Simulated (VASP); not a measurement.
# LaB2Rh3 (P6/mmm) in VASP: single point with PBEsol

Aim: the single point of LaB2Rh3 with PBEsol.

All numbers are computed with VASP 6.6.1; they aren't measurements. Logs are shortened: lines on timing, memory, paths and dates and some standing lists are left out, and cuts for length are marked.

### Step 1. The cell of the first run

Symmetry: P6/mmm, No. 191, hexagonal system. Conventional cell: a = 5.483 Å, b = 5.483 Å, c = 3.141 Å, α = 90.00°, β = 90.00°, γ = 120.00°. La (site symmetry 6/mmm) has 2 La at 3.14 Å and 12 Rh at 3.16 Å and 6 B at 3.17 Å within 4.1 Å. B (site symmetry -6m2) has 6 Rh at 2.23 Å within 2.9 Å. Rh (site symmetry mmm) has 4 B at 2.23 Å and 4 Rh at 2.74 Å within 2.9 Å.

### Step 2. Single point, PBEsol

The input, POSCAR:

```
LaB2Rh3
1.0
    5.4830000000      0.0000000000      0.0000000000
   -2.7415000000      4.7484172890      0.0000000000
    0.0000000000      0.0000000000      3.1410000000
La B Rh
1 2 3
Direct
    0.0000000000      0.0000000000      0.0000000000
    0.3333333333      0.6666666667      0.0000000000
    0.6666666667      0.3333333333      0.0000000000
    0.5000000000      0.0000000000      0.5000000000
    0.0000000000      0.5000000000      0.5000000000
    0.5000000000      0.5000000000      0.5000000000
```

The input, INCAR.step1:

```
SYSTEM = LaB2Rh3
PREC     = Accurate       ! precision mode
ENCUT    = 420            ! plane-wave cutoff, eV
EDIFF    = 1E-6           ! SCF threshold, eV
ISMEAR   = -1             ! smearing method
SIGMA    = 0.05           ! smearing width, eV
LREAL    = .FALSE.        ! projectors in reciprocal space
LASPH    = .TRUE.         ! aspherical terms in the spheres
NELM     = 200            ! most SCF steps
ALGO     = Normal         ! electronic algorithm
ISIF     = 2              ! what is computed and relaxed
LWAVE    = .FALSE.        ! write WAVECAR
LCHARG   = .TRUE.         ! write CHGCAR
LMAXMIX  = 6              ! l up to which the mixer works
GGA      = PS             ! functional
NBANDS   = 40             ! bands
GGA_COMPAT= .FALSE.      
NEDOS    = 2001           ! points of the DOS
LORBIT   = 11             ! projections on sites
```

The input, KPOINTS.step1:

```
Automatic mesh
0
G
  6 6 10
  0 0 0
```

The input, INCAR.step2:

```
SYSTEM = LaB2Rh3
PREC     = Accurate       ! precision mode
ENCUT    = 420            ! plane-wave cutoff, eV
EDIFF    = 1E-6           ! SCF threshold, eV
ISMEAR   = -5             ! smearing method
SIGMA    = 0.05           ! smearing width, eV
LREAL    = .FALSE.        ! projectors in reciprocal space
LASPH    = .TRUE.         ! aspherical terms in the spheres
NELM     = 200            ! most SCF steps
ALGO     = Normal         ! electronic algorithm
ISIF     = 2              ! what is computed and relaxed
LWAVE    = .FALSE.        ! write WAVECAR
LCHARG   = .FALSE.        ! write CHGCAR
LMAXMIX  = 6              ! l up to which the mixer works
GGA      = PS             ! functional
LORBIT   = 10             ! projections on sites
NEDOS    = 2001           ! points of the DOS
ICHARG   = 11             ! starting density
GGA_COMPAT= .FALSE.
```

The input, KPOINTS.step2:

```
Automatic mesh
0
G
  9 9 15
  0 0 0
```

Potentials or basis: VASP PAW PBE potentials, release 64 (La, B, Rh_pv).

Started as:

```bash
> cat potpaw_PBE.64/La/POTCAR potpaw_PBE.64/B/POTCAR potpaw_PBE.64/Rh_pv/POTCAR > POTCAR
> cp INCAR.step1 INCAR
> cp KPOINTS.step1 KPOINTS
> mpirun -np 1 vasp_std > vasp.out
> cp INCAR.step2 INCAR
> cp KPOINTS.step2 KPOINTS
> mpirun -np 1 vasp_std > vasp.out
```

OUTCAR:

```text
SYSTEM = LaB2Rh3
   PREC = Accurate
   ENCUT = 420
   EDIFF = 1E-6
   ISMEAR = -5
   LREAL = .FALSE.
   LASPH = .TRUE.
   NELM = 200
   ISIF = 2
   GGA = PS
   LORBIT = 10
   ICHARG = 11

 ion  position               nearest neighbor table
   1  0.000  0.000  0.000-   4 3.16   4 3.16   4 3.16   4 3.16   5 3.16   6 3.16   5 3.16   5 3.16
                             6 3.16   5 3.16   6 3.16   6 3.16
   2  0.333  0.667  0.000-   5 2.23   5 2.23   4 2.23   4 2.23   6 2.23   6 2.23
   3  0.667  0.333  0.000-   5 2.23   5 2.23   4 2.23   4 2.23   6 2.23   6 2.23
   4  0.500  0.000  0.500-   2 2.23   3 2.23   2 2.23   3 2.23   5 2.74   6 2.74   6 2.74   5 2.74
                             1 3.16   1 3.16   1 3.16   1 3.16
   5  0.000  0.500  0.500-   2 2.23   3 2.23   2 2.23   3 2.23   6 2.74   6 2.74   4 2.74   4 2.74
                             1 3.16   1 3.16   1 3.16   1 3.16
   6  0.500  0.500  0.500-   2 2.23   3 2.23   2 2.23   3 2.23   5 2.74   5 2.74   4 2.74   4 2.74
                             1 3.16   1 3.16   1 3.16   1 3.16

  LATTYP: Found a hexagonal cell.
 ALAT       =     5.4830000000
 C/A-ratio  =     0.5728615721

  Lattice vectors:

 A1 = (   5.4830000000,   0.0000000000,   0.0000000000)
 A2 = (  -2.7415000000,   4.7484172890,   0.0000000000)
 A3 = (   0.0000000000,   0.0000000000,   3.1410000000)

Analysis of symmetry for initial positions (statically):
=====================================================================
 Subroutine PRICEL returns:
 Original cell was already a primitive cell.

 Routine SETGRP: Setting up the symmetry group for a
 hexagonal supercell.

 Subroutine GETGRP returns: Found 24 space group operations
 (whereof 24 operations were pure point group operations)
 out of a pool of 24 trial point group operations.

The static configuration has the point symmetry D_6h.

Analysis of symmetry for dynamics (positions and initial velocities):
=====================================================================
 Subroutine PRICEL returns:
 Original cell was already a primitive cell.

 Routine SETGRP: Setting up the symmetry group for a
 hexagonal supercell.

 Subroutine GETGRP returns: Found 24 space group operations
 (whereof 24 operations were pure point group operations)
 out of a pool of 24 trial point group operations.

The dynamic configuration has the point symmetry D_6h.

[... 115 lines left out ...]
   ISYM   =      2    0-nonsym 1-usesym 2-fastsym
   POTIM  = 0.5000    time-step for ionic-motion
   TEBEG  =    0.0;   TEEND  =   0.0 temperature during run
   PSTRESS=    0.0 pullay stress
   NELECT =      62.0000    total number of electrons
   NUPDOWN=      -1.0000    fix difference up-down
   EMIN   =  10.00;   EMAX   =-10.00  energy-range for DOS
   EFERMI =   0.00;   METHOD = LEGACY
   ISMEAR =    -5;   SIGMA  =   0.05  broadening in eV -4-tet -1-fermi 0-gaus
   EFERMI_NEDOS =   21; number of points for ismear=-14 and -15
   IALGO  =     38    algorithm
   IMIX   =      4    mixing-type and parameters
     AMIX     =   0.40;   BMIX     =  1.00
     AMIX_MAG =   1.60;   BMIX_MAG =  1.00
  volume/ion in A,a.u.               =      13.63        91.98
  Fermi-wavevector in a.u.,A,eV,Ry     =   1.492773  2.820932 30.318822  2.228371
  Thomas-Fermi vector in A             =   2.605258
   LORBIT       =     10    0 simple, 1 ext, 2 COOP (PROOUT), +10 PAW based schemes
   GGA     = PS    functional components
   LHFCALC =     F    Hartree Fock is set to
   AEXX    =    0.0000 exact exchange contribution
   IVDW    =     0    specifies the selected vdW correction
   LEPSILON=     F    determine dielectric tensor
   LRPA    =     F    only Hartree local field effects (RPA)
 non-spin polarized calculation
 Fermi weights with tetrahedron method with Bloechl corrections
  energy-cutoff  :      420.00
  volume of cell :       81.78
 maximum number of plane-waves:      1618
 NGX is ok and might be reduce to    40

 number of electron      61.9999988 magnetization

 Free energy of the ion-electron system (eV)
  ---------------------------------------------------
  ext. energy  EPLUGINS =         0.00000000
  ---------------------------------------------------
  free energy    TOTEN  =       -48.02638310 eV

  energy without entropy =      -48.02638310  energy(sigma->0) =      -48.02638310

 E-fermi :  10.7924     XC(G=0): -12.8682

 val. band max:       10.9940925283   @ k =   0.0000   0.0000   0.0667
 cond. band min:      10.8092264438   @ k =   0.2222   0.2222   0.3333
 fundamental gap:     -0.1848660844
 Fermi energy:        10.7924044620

 k-point     1 :       0.0000    0.0000    0.0000
  band No.  band energies     occupation
      1     -36.2032      2.00000
      2     -35.8549      2.00000
      3     -35.8548      2.00000
      4     -35.7482      2.00000
      5     -35.6942      2.00000
      6     -35.6942      2.00000
[... 949 lines left out ...]
     36      13.2952      0.00000
     37      13.4046      0.00000

 [... further k-points ...]
[... 5 lines left out ...]
  --------------------------------------------------------------------------------------
  -------------------------------------------------------------------------------------
  Total       -3.0433993     -3.0433993     -1.8933423      0.0000000      0.0000000      0.0000000
  in kB      -59.6258327    -59.6258327    -37.0940855      0.0000000      0.0000000      0.0000000
  external PRESSURE =     -52.1152503 kB  Pullay stress =       0.0000000 kB

 VOLUME and BASIS-vectors are now :
 -----------------------------------------------------------------------------
  energy-cutoff  :      420.00
  volume of cell :       81.78
      direct lattice vectors                 reciprocal lattice vectors
     5.483000000  0.000000000  0.000000000     0.182381908  0.105298244  0.000000000
    -2.741500000  4.748417289  0.000000000     0.000000000  0.210596487  0.000000000
     0.000000000  0.000000000  3.141000000     0.000000000  0.000000000  0.318369946

 POSITION                                       TOTAL-FORCE (eV/Angst)
 -----------------------------------------------------------------------------------
      0.00000      0.00000      0.00000         0.000000      0.000000     -0.000000
     -0.00000      3.16561      0.00000         0.000000      0.000000     -0.000000
      2.74150      1.58281      0.00000        -0.000000      0.000000      0.000000
      2.74150      0.00000      1.57050         0.000000      0.000000     -0.000000
     -1.37075      2.37421      1.57050         0.000000      0.000000     -0.000000
      1.37075      2.37421      1.57050         0.000000      0.000000     -0.000000
 -----------------------------------------------------------------------------------
    total drift:                               -0.000000      0.000000     -0.000000

  FREE ENERGIE OF THE ION-ELECTRON SYSTEM (eV)
  ---------------------------------------------------
  free  energy   TOTEN  =       -48.0263830981 eV

  energy  without entropy=      -48.0263830981  energy(sigma->0) =      -48.02638310

 total charge

# of ion       s       p       d       f       tot
--------------------------------------------------
    1        2.063   5.613   0.815   0.213   8.703
    2        0.695   1.004   0.000   0.000   1.699
    3        0.695   1.004   0.000   0.000   1.699
    4        0.406   6.331   7.216   0.000  13.953
    5        0.406   6.331   7.216   0.000  13.953
    6        0.406   6.331   7.216   0.000  13.953
--------------------------------------------------
tot          4.669  26.614  22.464   0.213  53.960
```

OSZICAR.step1:

```text
N       E                     dE             d eps       ncg     rms          rms(c)
DAV:   1     0.565873417506E+03    0.56587E+03   -0.29392E+04  4664   0.199E+03
DAV:   2     0.153783848132E+02   -0.55050E+03   -0.51175E+03  3496   0.469E+02
DAV:   3    -0.483137054215E+02   -0.63692E+02   -0.57433E+02  4632   0.134E+02
DAV:   4    -0.528319965655E+02   -0.45183E+01   -0.43269E+01  6040   0.373E+01
DAV:   5    -0.529757184025E+02   -0.14372E+00   -0.14298E+00  4624   0.525E+00    0.274E+01
DAV:   6    -0.518354297860E+02    0.11403E+01   -0.82002E+01  4944   0.575E+01    0.139E+01
DAV:   7    -0.481667913410E+02    0.36686E+01   -0.19912E+01  5168   0.317E+01    0.482E+00
DAV:   8    -0.481092593452E+02    0.57532E-01   -0.28903E+00  5488   0.811E+00    0.334E+00
DAV:   9    -0.480548137666E+02    0.54446E-01   -0.34613E-01  4632   0.345E+00    0.520E-01
DAV:  10    -0.480539828716E+02    0.83090E-03   -0.22400E-02  5624   0.101E+00    0.214E-01
DAV:  11    -0.480537577615E+02    0.22511E-03   -0.15801E-03  4584   0.227E-01    0.603E-02
DAV:  12    -0.480537922454E+02   -0.34484E-04   -0.31828E-04  5528   0.812E-02    0.184E-02
DAV:  13    -0.480537917889E+02    0.45656E-06   -0.34468E-05  4520   0.327E-02    0.768E-03
DAV:  14    -0.480537905471E+02    0.12418E-05   -0.21300E-06  3400   0.998E-03    0.248E-03
DAV:  15    -0.480537903603E+02    0.18676E-06   -0.25847E-07  2680   0.593E-03
   1 F= -.48053790E+02 E0= -.48044578E+02  d E =-.184244E-01
```

Wall time 4.3 min (1 thread of Intel Xeon Platinum 8259CL at 2.50GHz (Skylake/Cascade Lake), shared host); peak memory 0.34 GiB.

What came out:

```yaml
Valence_electrons_inside_the_program's_atomic_spheres: La 8.70; B 1.70; Rh 13.95
```

Caveat: the PAW data sets were made with another functional, which shifts forces and pressure a little; spin-orbit coupling is left out, which moves the levels of the heavy elements; tetrahedron occupations give inexact forces and stress in metals.
